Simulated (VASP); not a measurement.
# Ba3Pm (I4/mmm) in VASP: reference runs

Aim: a first look at Ba3Pm with PBE, on the cell as given.

Program: VASP 6.6.1. These are calculated values, not measurements. Logs are shortened: lines on timing, memory, paths and dates and some standing lists are left out, and cuts for length are marked.

**1. The structure**

It takes space group I4/mmm (No. 139, tetragonal). Conventional cell: a = 5.932 Å, b = 5.932 Å, c = 11.983 Å, α = 90.00°, β = 90.00°, γ = 90.00°. Pm (site symmetry 4/mmm) is surrounded by 12 Ba at 4.19 to 4.22 Å. Around Ba (site symmetry 4/mmm) lie 4 Pm at 4.19 Å and 8 Ba at 4.22 Å. Around Ba (site symmetry -4m2) lie 8 Ba at 4.19 to 4.22 Å and 4 Pm at 4.22 Å.

The cell comes from a database or a generator and needn't be the stable form of this composition.

**2. Single point, PBE, collinear spin, ferromagnetic start**

INCAR

```
PREC = Accurate
ENCUT = 520
EDIFF = 1E-7
ISMEAR = -1
SIGMA = 0.05
LREAL = F
LASPH = T
NELM = 120
ALGO = Normal
ISIF = 2
LWAVE = F
LCHARG = T
ISPIN = 2
MAGMOM = 4 0 0 0
LORBIT = 11
LMAXMIX = 6
GGA = PE
LELF = T
LVHAR = T
NBANDS = 34
```

KPOINTS

```
regular mesh
0
Gamma
  6 6 6
```

POSCAR

```
Ba3Pm
1.0
   -2.9658930000      2.9658930000      5.9915470000
    2.9658930000     -2.9658930000      5.9915470000
    2.9658930000      2.9658930000     -5.9915470000
Pm Ba
1 3
Direct
    0.0000000000      0.0000000000      0.0000000000
    0.5000000000      0.5000000000      0.0000000000
    0.2500000000      0.7500000000      0.5000000000
    0.7500000000      0.2500000000      0.5000000000
```

Potentials or basis: VASP PAW PBE potentials, release 64 (Pm, Ba_sv).

Run with:

```
cat potpaw_PBE.64/Pm/POTCAR potpaw_PBE.64/Ba_sv/POTCAR > POTCAR
mpirun -np 1 vasp_std > vasp.out
```

OUTCAR:

```text
PREC = Accurate
   ENCUT = 520
   EDIFF = 1E-7
   ISMEAR = -1
   LREAL = F
   LASPH = T
   NELM = 120
   ISIF = 2
   ISPIN = 2
   LORBIT = 11
   GGA = PE

 ion  position               nearest neighbor table
   1  0.000  0.000  0.000-
   2  0.500  0.500  0.000-   3 4.22   4 4.22   3 4.22   4 4.22   3 4.22   4 4.22   3 4.22   4 4.22

   3  0.250  0.750  0.500-   4 4.19   4 4.19   4 4.19   4 4.19   2 4.22   2 4.22   2 4.22   2 4.22

   4  0.750  0.250  0.500-   3 4.19   3 4.19   3 4.19   3 4.19   2 4.22   2 4.22   2 4.22   2 4.22

  LATTYP: Found a body centered tetragonal cell.
 ALAT       =     5.9317860000
 C/A-ratio  =     2.0201494120

  Lattice vectors:

 A1 = (  -2.9658930000,   2.9658930000,   5.9915470000)
 A2 = (   2.9658930000,  -2.9658930000,   5.9915470000)
 A3 = (   2.9658930000,   2.9658930000,  -5.9915470000)

Analysis of symmetry for initial positions (statically):
=====================================================================
 Subroutine PRICEL returns:
 Original cell was already a primitive cell.

 Routine SETGRP: Setting up the symmetry group for a
 body centered tetragonal supercell.

 Subroutine GETGRP returns: Found 16 space group operations
 (whereof 16 operations were pure point group operations)
 out of a pool of 16 trial point group operations.

The static configuration has the point symmetry D_4h.

Analysis of symmetry for dynamics (positions and initial velocities):
=====================================================================
 Subroutine PRICEL returns:
 Original cell was already a primitive cell.

 Routine SETGRP: Setting up the symmetry group for a
 body centered tetragonal supercell.

 Subroutine GETGRP returns: Found 16 space group operations
 (whereof 16 operations were pure point group operations)
 out of a pool of 16 trial point group operations.

The dynamic configuration has the point symmetry D_4h.

Analysis of structural, dynamic, and magnetic symmetry:
=====================================================================
 Subroutine PRICEL returns:
 Original cell was already a primitive cell.

 Routine SETGRP: Setting up the symmetry group for a
 body centered tetragonal supercell.

 Subroutine GETGRP returns: Found 16 space group operations
 (whereof 16 operations were pure point group operations)
 out of a pool of 16 trial point group operations.

The overall configuration has the point symmetry D_4h.

 Subroutine INISYM returns: Found 16 space group operations
 (whereof 16 operations are pure point group operations),
 and found     1 'primitive' translations

----------------------------------------------------------------------------------------

                                     Primitive cell

  volume of cell :     210.8191

  direct lattice vectors                    reciprocal lattice vectors
    -2.965893000  2.965893000  5.991547000     0.000000000  0.168583290  0.083450902
     2.965893000 -2.965893000  5.991547000     0.168583290  0.000000000  0.083450902
     2.965893000  2.965893000 -5.991547000     0.168583290  0.168583290  0.000000000

  length of vectors
     7.313800519  7.313800519  7.313800519     0.188107360  0.188107360  0.238412775

  position of ions in fractional coordinates (direct lattice)
     0.000000000  0.000000000  0.000000000
     0.500000000  0.500000000  0.000000000
     0.250000000  0.750000000  0.500000000
     0.750000000  0.250000000  0.500000000

  ion indices of the primitive-cell ions
   primitive index   ion index
                 1           1
                 2           2
                 3           3
                 4           4

----------------------------------------------------------------------------------------

 KPOINTS: regular mesh

Automatic generation of k-mesh.
 Grid dimensions read from file:
 generate k-points for:    6    6    6

 Generating k-lattice:

  Cartesian coordinates                     Fractional coordinates (reciprocal lattice)
     0.000000000  0.028097215  0.013908484     0.166666667  0.000000000 -0.000000000
     0.028097215  0.000000000  0.013908484     0.000000000  0.166666667 -0.000000000
     0.028097215  0.028097215  0.000000000     0.000000000  0.000000000  0.166666667

  Length of vectors
     0.031351227  0.031351227  0.039735463

  Shift w.r.t. Gamma in fractional coordinates (k-lattice)
     0.000000000  0.000000000  0.000000000

 Subroutine IBZKPT returns following result:
 ===========================================

 Found     30 irreducible k-points:

 Following reciprocal coordinates:
            Coordinates               Weight
  0.000000  0.000000  0.000000      1.000000
  0.166667  0.000000  0.000000      8.000000
  0.333333  0.000000  0.000000      8.000000
  0.500000 -0.000000  0.000000      4.000000
  0.166667  0.166667  0.000000      8.000000
  0.333333  0.166667  0.000000     16.000000
[... 16 lines left out ...]
 -0.333333 -0.333333  0.166667      8.000000
 -0.166667 -0.333333  0.166667      8.000000
 [... further k-points ...]
   k-points           NKPTS =     30   k-points in BZ     NKDIM =     30   number of bands    NBANDS=     34
   number of dos      NEDOS =    301   number of ions     NIONS =      4
   total plane-waves  NPLWV = 157464
   dimension x,y,z NGX =    54 NGY =   54 NGZ =   54
   dimension x,y,z NGXF=   108 NGYF=  108 NGZF=  108
   ions per type =               1   3
   NGX,Y,Z   is equivalent  to a cutoff of  12.27, 12.27, 12.27 a.u.
   NGXF,Y,Z  is equivalent  to a cutoff of  24.55, 24.55, 24.55 a.u.
 SYSTEM =  unknown system
   PREC   = accura    normal or accurate (medium, high low for compatibility)
   ISTART =      0    job   : 0-new  1-cont  2-samecut
   ICHARG =      2    charge: 1-file 2-atom 10-const
   ISPIN  =      2    spin polarized calculation?
   LNONCOLLINEAR =      F non collinear calculations
   LSORBIT =      F    spin-orbit coupling
   LASPH  =      T    aspherical Exc in radial PAW
   ENCUT  =  520.0 eV  38.22 Ry    6.18 a.u.  13.60 13.60 13.60*2*pi/ulx,y,z
   NELM   =    120;   NELMIN=  2; NELMDL= -5     # of ELM steps
   EDIFF  = 0.1E-06   stopping-criterion for ELM
   LREAL  =      F    real-space projection
   EDIFFG = 0.1E-05   stopping-criterion for IOM
   NSW    =      0    number of steps for IOM
   IBRION =     -1    ionic relax: 0-MD 1-quasi-New 2-CG
   NFREE  =      0    steps in history (QN), initial steepest desc. (CG)
   ISIF   =      2    stress and relaxation
   ISYM   =      2    0-nonsym 1-usesym 2-fastsym
   POTIM  = 0.5000    time-step for ionic-motion
   TEBEG  =    0.0;   TEEND  =   0.0 temperature during run
   PSTRESS=    0.0 pullay stress
   NELECT =      45.0000    total number of electrons
   NUPDOWN=      -1.0000    fix difference up-down
   EMIN   =  10.00;   EMAX   =-10.00  energy-range for DOS
   EFERMI =   0.00;   METHOD = LEGACY
   ISMEAR =    -1;   SIGMA  =   0.05  broadening in eV -4-tet -1-fermi 0-gaus
   EFERMI_NEDOS =   21; number of points for ismear=-14 and -15
   IALGO  =     38    algorithm
   IMIX   =      4    mixing-type and parameters
     AMIX     =   0.40;   BMIX     =  1.00
     AMIX_MAG =   1.60;   BMIX_MAG =  1.00
  volume/ion in A,a.u.               =      52.70       355.67
  Fermi-wavevector in a.u.,A,eV,Ry     =   0.978383  1.848876 13.023958  0.957234
  Thomas-Fermi vector in A             =   2.109155
   LORBIT       =     11    0 simple, 1 ext, 2 COOP (PROOUT), +10 PAW based schemes
   GGA     = PE    functional components
   LHFCALC =     F    Hartree Fock is set to
   AEXX    =    0.0000 exact exchange contribution
   IVDW    =     0    specifies the selected vdW correction
   LEPSILON=     F    determine dielectric tensor
   LRPA    =     F    only Hartree local field effects (RPA)
 spin polarized calculation
  energy-cutoff  :      520.00
  volume of cell :      210.82
 maximum number of plane-waves:      5696
   NGX = 27   NGY = 27   NGZ = 27

 number of electron      45.0000001 magnetization       5.7108561

 Free energy of the ion-electron system (eV)
  ---------------------------------------------------
  ext. energy  EPLUGINS =         0.00000000
  ---------------------------------------------------
  free energy    TOTEN  =       -12.75571359 eV

  energy without entropy =      -12.51628467  energy(sigma->0) =      -12.63599913

 E-fermi :   2.5591     XC(G=0):  -8.0139

 val. band max:        2.5574596981   @ k =  -0.3333   0.5000   0.3333
 cond. band min:       2.5600078978   @ k =  -0.3333  -0.3333   0.1667
 fundamental gap:      0.0025481998
 Fermi energy:         2.5591319458

 spin component 1

 k-point     1 :       0.0000    0.0000    0.0000
  band No.  band energies     occupation
      1     -36.3919      1.00000
      2     -26.0246      1.00000
      3     -25.9432      1.00000
      4     -25.9305      1.00000
      5     -16.8780      1.00000
      6     -16.8780      1.00000
[... 26 lines left out ...]
     33       4.2755      0.00000
     34       4.3720      0.00000

 k-point     2 :       0.1667    0.0000    0.0000
  band No.  band energies     occupation
      1     -36.3919      1.00000
      2     -26.0184      1.00000
      3     -25.9454      1.00000
      4     -25.9345      1.00000
      5     -16.8783      1.00000
      6     -16.8778      1.00000
[... 26 lines left out ...]
     33       4.0885      0.00000
     34       4.4370      0.00000

 k-point     3 :       0.3333    0.0000    0.0000
  band No.  band energies     occupation
      1     -36.3919      1.00000
      2     -26.0028      1.00000
      3     -25.9521      1.00000
      4     -25.9435      1.00000
      5     -16.8790      1.00000
      6     -16.8773      1.00000
[... 26 lines left out ...]
     33       3.6146      0.00000
     34       3.7101      0.00000
[... 704 lines left out ...]
 k-point    23 :      -0.3333   -0.3333    0.1667
  band No.  band energies     occupation
      1     -36.3919      1.00000
      2     -25.9980      1.00000
      3     -25.9625      1.00000
      4     -25.9382      1.00000
      5     -16.8789      1.00000
      6     -16.8781      1.00000
[... 26 lines left out ...]
     33       3.9681      0.00000
     34       4.1378      0.00000

 k-point    24 :      -0.1667   -0.3333    0.1667
  band No.  band energies     occupation
      1     -36.3919      1.00000
      2     -26.0090      1.00000
      3     -25.9551      1.00000
      4     -25.9345      1.00000
      5     -16.8785      1.00000
      6     -16.8779      1.00000
[... 26 lines left out ...]
     33       3.9876      0.00000
     34       4.1161      0.00000

 [... further k-points ...]

 spin component 2

 k-point     1 :       0.0000    0.0000    0.0000
  band No.  band energies     occupation
      1     -34.1549      1.00000
      2     -25.9962      1.00000
      3     -25.9158      1.00000
      4     -25.9031      1.00000
      5     -15.2483      1.00000
      6     -15.2483      1.00000
[... 26 lines left out ...]
     33       5.8157      0.00000
     34       5.8454      0.00000

 k-point     2 :       0.1667    0.0000    0.0000
  band No.  band energies     occupation
      1     -34.1549      1.00000
      2     -25.9901      1.00000
      3     -25.9180      1.00000
      4     -25.9071      1.00000
      5     -15.2489      1.00000
      6     -15.2479      1.00000
[... 26 lines left out ...]
     33       5.8067      0.00000
     34       5.8340      0.00000

 k-point     3 :       0.3333    0.0000    0.0000
  band No.  band energies     occupation
      1     -34.1549      1.00000
      2     -25.9747      1.00000
      3     -25.9246      1.00000
      4     -25.9160      1.00000
      5     -15.2500      1.00000
      6     -15.2471      1.00000
[... 26 lines left out ...]
     33       5.7059      0.00000
     34       5.7881      0.00000
[... 704 lines left out ...]
 k-point    23 :      -0.3333   -0.3333    0.1667
  band No.  band energies     occupation
      1     -34.1549      1.00000
      2     -25.9698      1.00000
      3     -25.9349      1.00000
      4     -25.9107      1.00000
      5     -15.2501      1.00000
      6     -15.2484      1.00000
[... 26 lines left out ...]
     33       5.8002      0.00000
     34       5.8511      0.00000

 k-point    24 :      -0.1667   -0.3333    0.1667
  band No.  band energies     occupation
      1     -34.1549      1.00000
      2     -25.9807      1.00000
      3     -25.9276      1.00000
      4     -25.9071      1.00000
      5     -15.2493      1.00000
      6     -15.2483      1.00000
[... 26 lines left out ...]
     33       5.8097      0.00000
     34       5.8486      0.00000

 [... further k-points ...]
[... 5 lines left out ...]
  --------------------------------------------------------------------------------------
  -------------------------------------------------------------------------------------
  Total        1.1553123      1.1553123      1.1241781      0.0000000     -0.0000000      0.0000000
  in kB        8.7801117      8.7801117      8.5434988      0.0000000     -0.0000000      0.0000000
  external PRESSURE =       8.7012408 kB  Pullay stress =       0.0000000 kB

 VOLUME and BASIS-vectors are now :
 -----------------------------------------------------------------------------
  energy-cutoff  :      520.00
  volume of cell :      210.82
      direct lattice vectors                 reciprocal lattice vectors
    -2.965893000  2.965893000  5.991547000     0.000000000  0.168583290  0.083450902
     2.965893000 -2.965893000  5.991547000     0.168583290  0.000000000  0.083450902
     2.965893000  2.965893000 -5.991547000     0.168583290  0.168583290  0.000000000

 POSITION                                       TOTAL-FORCE (eV/Angst)
 -----------------------------------------------------------------------------------
      0.00000      0.00000      0.00000        -0.000000     -0.000000      0.000000
      0.00000      0.00000      5.99155        -0.000000     -0.000000      0.000000
      2.96589     -0.00000      2.99577         0.000000     -0.000000     -0.000000
     -0.00000      2.96589      2.99577         0.000000      0.000000     -0.000000
 -----------------------------------------------------------------------------------
    total drift:                               -0.000000      0.000000      0.000000

  FREE ENERGIE OF THE ION-ELECTRON SYSTEM (eV)
  ---------------------------------------------------
  free  energy   TOTEN  =       -12.7557135877 eV

  energy  without entropy=      -12.5162846720  energy(sigma->0) =      -12.63599913

 total charge

# of ion       s       p       d       f       tot
--------------------------------------------------
    1        2.050   5.489   0.291   4.568  12.399
    2        2.074   5.531   0.348   0.000   7.953
    3        2.074   5.531   0.348   0.000   7.954
    4        2.074   5.531   0.348   0.000   7.954
--------------------------------------------------
tot          8.273  22.082   1.335   4.568  36.259

 magnetization (x)

# of ion       s       p       d       f       tot
--------------------------------------------------
    1       -0.006   0.011   0.116   4.565   4.686
    2        0.001   0.003   0.056   0.000   0.060
    3        0.002   0.003   0.055   0.000   0.059
    4        0.002   0.003   0.055   0.000   0.059
--------------------------------------------------
tot         -0.002   0.021   0.281   4.565   4.865
```

Run time: 45 min. Hardware: 1 thread of AMD EPYC 7R13 (Zen 3), shared host; peak memory 0.71 GiB.

Results:

| Property | Result |
| --- | --- |
| Free energy | -12.7557 eV |
| Pressure | 0.9 GPa |
| Band gap on the k mesh | none (metal or under the smearing width) |
| Net moment | 5.71 μB per cell |
| Site moments | Pm +4.69; Ba +0.06 μB |
| Valence electrons inside the program's atomic spheres | Pm 12.40; Ba 7.95 |

Levels at points of the mesh, in eV from the Fermi level:
Spin up:
```csv
k point,band 23,band 24,band 25,band 26,band 27,band 28,band 29,band 30,band 31,band 32
"(0.00, 0.00, 0.00)",-0.06,-0.06,-0.04,-0.03,-0.03,0.04,0.63,0.63,0.65,0.65
"(0.50, 0.00, 0.00)",-0.05,-0.04,-0.04,0.04,0.10,0.12,0.40,0.42,0.48,0.70
"(0.50, 0.50, 0.00)",-0.04,-0.04,-0.04,-0.02,-0.02,0.57,0.60,0.74,0.99,1.15
"(0.50, 0.50, 0.50)",-0.12,-0.05,-0.05,-0.05,-0.04,-0.02,-0.02,0.24,0.59,1.56
```
Spin down:
| k point | band 17 | band 18 | band 19 | band 20 | band 21 | band 22 | band 23 | band 24 |
| --- | --- | --- | --- | --- | --- | --- | --- | --- |
| (0.00, 0.00, 0.00) | -2.89 | -0.95 | -0.24 | -0.11 | 0.04 | 0.88 | 0.88 | 1.12 |
| (0.50, 0.00, 0.00) | -1.20 | -1.09 | 0.07 | 0.30 | 0.45 | 0.56 | 0.70 | 0.90 |
| (0.50, 0.50, 0.00) | -1.11 | -0.80 | -0.36 | -0.31 | 0.83 | 0.96 | 1.05 | 1.07 |
| (0.50, 0.50, 0.50) | -1.56 | -1.42 | -1.00 | -0.83 | -0.13 | -0.13 | 0.64 | 0.76 |

Caveat: the magnetic or orbital state may not be the lowest; spin-orbit coupling is left out, which moves the levels of the heavy elements; without U or exact exchange the f levels are misplaced, which can close gaps and shift moments and volumes.
